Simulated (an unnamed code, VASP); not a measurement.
# SnPb3Se4 (Pb0.75Sn0.25Se, rock salt) in two plane-wave programs, part 2 of 2

One calculation is typed for both programs; each brings its own data sets. How far apart do they land? The cell is invented: As first built, before any earlier steps moved the atoms or strained the cell (in the runner's words): 1x1x1 conventional cells of the PbSe type (8 atoms: 4 Se, 1 Sn, 3 Pb); Pb/Sn share their sites, the best of 600 random draws by like-pair counts in two shells; start lattice by linear mixing of the end members' cells; atoms moved at random by 0.02 A. It may not be a known or stable phase. The cell is taken from a series of runs on this material, whose earlier steps may have relaxed, scaled, displaced or heated it; both programs get it as it stands.

VASP 6.6.1 and the unnamed code.

So far: Set-up; the unnamed code: single point, HSE06; VASP: single point, HSE06.

## 3. VASP: single point, HSE06 (continued)

Level of this step: HSE06; plane waves and PAW (Se, Sn_d, Pb_d); invented cell (VASP).

Numbers of over 12 decimals in the logs are rounded to 6 here.

From OUTCAR (step 3):

```text
ion  position               nearest neighbor table
   1  0.518  0.999  0.002-   5 2.89   7 3.07   8 3.07   8 3.13   7 3.13
   2  0.501  0.499  0.502-   7 3.07   8 3.07   6 3.07   8 3.12   6 3.12   7 3.13
   3  0.001  0.999  0.518-   5 2.91   6 3.06   7 3.06   6 3.14   7 3.14
   4  0.001  0.483  0.002-   5 2.91   8 3.06   6 3.07   6 3.13   8 3.14
   5  0.984  0.014  0.987-   1 2.89   4 2.91   3 2.91
   6  0.996  0.504  0.497-   3 3.06   4 3.07   2 3.07   2 3.12   4 3.13   3 3.14
   7  0.495  0.003  0.497-   3 3.06   1 3.07   2 3.07   2 3.13   1 3.13   3 3.14
   8  0.495  0.504  0.998-   4 3.06   1 3.07   2 3.07   2 3.12   1 3.13   4 3.14

  LATTYP: Found a triclinic cell.
 ALAT       =     6.1940469898
 B/A-ratio  =     1.4118854257
 C/A-ratio  =     1.7303044547
 COS(alpha) =     0.0000129107
 COS(beta)  =     0.5781289294
 COS(gamma) =     0.7058075257

 Subroutine GETGRP returns: Found  1 space group operations
 (whereof  1 operations were pure point group operations)

The static configuration has the point symmetry C_1 .

 Found      8 irreducible k-points:

   k-points           NKPTS =      8   k-points in BZ     NKDIM =      8   number of bands    NBANDS=     49

   dimension x,y,z NGX =    40 NGY =   40 NGZ =   40
   dimension x,y,z NGXF=    80 NGYF=   80 NGZF=   80

   ENCUT  =  400.0 eV  29.40 Ry    5.42 a.u.  10.10 10.10 10.10*2*pi/ulx,y,z

   NELECT =      80.0000    total number of electrons

 k-points in reciprocal lattice and weights: Automatic mesh
   0.00000000  0.00000000  0.00000000       0.125
   0.50000000  0.00000000  0.00000000       0.125
   0.00000000  0.50000000  0.00000000       0.125
   0.50000000  0.50000000 -0.00000000       0.125
   0.00000000  0.00000000  0.50000000       0.125
   0.50000000 -0.00000000  0.50000000       0.125
   0.00000000  0.50000000  0.50000000       0.125
   0.50000000  0.50000000  0.50000000       0.125

  exchange ACFDT corr.  =         0.00000000  see jH, gK, PRB 81, 115126

 average (electrostatic) potential at core
       1 -49.3706       2 -49.2794       3 -49.3486       4 -49.3512       5 -96.3363
       6 -87.1364       7 -87.1427       8 -87.1444

 E-fermi :   5.0610

 k-point     1 :       0.0000    0.0000    0.0000
  band No.  band energies     occupation
    ...
     36       0.9566      2.00000
     37       1.0475      2.00000
     38       2.3820      2.00000
     39       2.3840      2.00000
     40       2.4132      2.00000
     41       8.3494      0.00000
     42       8.4259      0.00000
     43       8.4406      0.00000
     44       9.5431      0.00000
     45       9.5601      0.00000
    ...

 k-point     2 :       0.5000    0.0000    0.0000
  band No.  band energies     occupation
    ...
     36       1.6632      2.00000
     37       2.5481      2.00000
     38       2.7803      2.00000
     39       3.4295      2.00000
     40       3.5809      2.00000
     41       6.6858      0.00000
     42       6.7795      0.00000
     43       7.1496      0.00000
     44       7.4716      0.00000
     45       8.8970      0.00000
    ...

 k-point     3 :       0.0000    0.5000    0.0000
  band No.  band energies     occupation
    ...
     36       1.6592      2.00000
     37       2.5527      2.00000
     38       2.7828      2.00000
     39       3.4255      2.00000
     40       3.5950      2.00000
     41       6.6855      0.00000
     42       6.7812      0.00000
     43       7.1517      0.00000
     44       7.4485      0.00000
     45       8.8666      0.00000
    ...

  Total        1.7444190      1.7383330      1.7345507      0.1012486      0.0968492     -0.0977387
  in kB       11.7587675     11.7177430     11.6922469      0.6824956      0.6528406     -0.6588366
  external PRESSURE =      11.7229191 kB  Pullay stress =       0.0000000 kB

  energy-cutoff  :      400.00
  volume of cell :      237.68
      direct lattice vectors                 reciprocal lattice vectors
     6.195210000 -0.011000000  0.010770000     0.161416024  0.000286219 -0.000280216
    -0.011000000  6.194040000 -0.009720000     0.000286219  0.161446424  0.000252853
     0.010770000 -0.009720000  6.194030000    -0.000280216  0.000252853  0.161446663

 POSITION                                       TOTAL-FORCE (eV/Angst)
 -----------------------------------------------------------------------------------
      3.20076      6.18125      0.00944         0.564343     -0.033379      0.036790
      3.10062      3.07964      3.11032         0.146836     -0.141918      0.138757
     -0.00057      6.18057      3.19856         0.045172     -0.039962      0.537221
     -0.00008      2.99076      0.00845         0.047568     -0.540837      0.035119
      6.10837      0.06499      6.12682        -0.431222      0.411242     -0.408609
      6.17135      3.10836      3.08358        -0.117058      0.118500     -0.112831
      3.07194      0.01091      3.08206        -0.126681      0.114203     -0.115064
      3.07084      3.10529      6.18071        -0.128957      0.112151     -0.111384
 -----------------------------------------------------------------------------------
    total drift:                               -0.001066      0.001402     -0.001929

  FREE ENERGIE OF THE ION-ELECTRON SYSTEM (eV)
  ---------------------------------------------------
  free  energy   TOTEN  =       -36.7973168836 eV

  energy  without entropy=      -36.7972913379  energy(sigma->0) =      -36.79730411

 total charge
# of ion       s       p       d       tot
------------------------------------------
    1        1.458   2.413   0.014   3.885
    2        1.454   2.430   0.012   3.896
    3        1.458   2.413   0.014   3.885
    4        1.458   2.413   0.014   3.885
    5        1.469   0.581   9.994  12.044
    6        1.541   0.424   9.852  11.817
    7        1.541   0.424   9.852  11.816
    8        1.541   0.424   9.852  11.816
--------------------------------------------------
tot         11.919  11.523  39.602  63.044

[... 3 further parts left out ...]
```

The run ends at a pressure of 1.17 GPa, with forces up to 0.72 eV/Å.

## 4. Differences

Known differences besides the potentials themselves: exact exchange at q = 0 is treated differently, which shows on coarse meshes; VASP keeps PBE cores, the unnamed code makes them for the functional; the data sets hold 120 valence electrons in the unnamed code (on its default PAW (the set named soft_2) files) and 80 in VASP; the cutoff is 420 eV in the unnamed code and 400 eV in VASP; VASP takes a coarser grid for exact exchange (PRECFOCK = Fast). Total energies have different zeros and are not compared.

Both answers:

| quantity | unnamed code | VASP | difference |
| --- | --- | --- | --- |
| gap on the k mesh (eV) | 0.146 | 0.148 | -0.002 |

Forces (eV/Å; atoms numbered as in POSCAR):

| atom | unnamed code x, y, z | VASP x, y, z |
| --- | --- | --- |
| Se1 | 0.579, -0.028, 0.032 | 0.564, -0.033, 0.037 |
| Se2 | 0.148, -0.142, 0.139 | 0.147, -0.142, 0.139 |
| Se3 | 0.038, -0.034, 0.550 | 0.045, -0.040, 0.537 |
| Se4 | 0.040, -0.554, 0.030 | 0.048, -0.541, 0.035 |
| Sn5 | -0.438, 0.418, -0.416 | -0.431, 0.411, -0.409 |
| Pb6 | -0.119, 0.115, -0.110 | -0.117, 0.118, -0.113 |
| Pb7 | -0.122, 0.117, -0.112 | -0.127, 0.114, -0.115 |
| Pb8 | -0.125, 0.109, -0.114 | -0.129, 0.112, -0.111 |

The forces differ by 6.5 meV/Å r.m.s., which is 2.5 % of the r.m.s. force of 0.260 eV/Å (both taken over all components). A gap on the mesh is an upper bound, since the band edges may lie between its points; neither run holds spin-orbit coupling, which can move the band edges of a compound of Pb.

## 5. Outcome

```
r.m.s. force difference (single point, HSE06) : 2.5 % of the r.m.s. force
```

**Reading.** The r.m.s. force difference is 2.5 % of the r.m.s. force (single point, HSE06), within the 3 % picked in this series as the mark of a large difference. The data sets hold unlike numbers of valence electrons (120 in the unnamed code and 80 in VASP), so part of the differences may come from the potentials. How closely two codes agree says nothing of how well the functional describes the real material.

What the underlying runs cost (SCF, HSE06, SnPb3Se4, 8 atoms, k-mesh 2×2×2), on shared hosts:

| program | cutoff | hardware | wall time |
| --- | --- | --- | --- |
| VASP | 400 eV | 8 MPI ranks of AMD EPYC 9R45 (Zen 5) | not given |
| unnamed code | 420 eV | 1 × NVIDIA GB200 with 32 threads of Arm Neoverse V2 | 5 s |

[Lines on the potential files, build, host, timing and source positions are cut from VASP's logs without a mark.]

[Logs are printed without paths, hosts, clocks, repeated set-up lines and the standing remarks that a program may print on its own settings, such as how far it seeks lower states.]

[Hosts, paths, dates, database ids (printed as entryN), source tags and the programs' standing remarks are cut or masked in the printed files.]

[VASP runs that did not converge can be left out without a line of their own.]
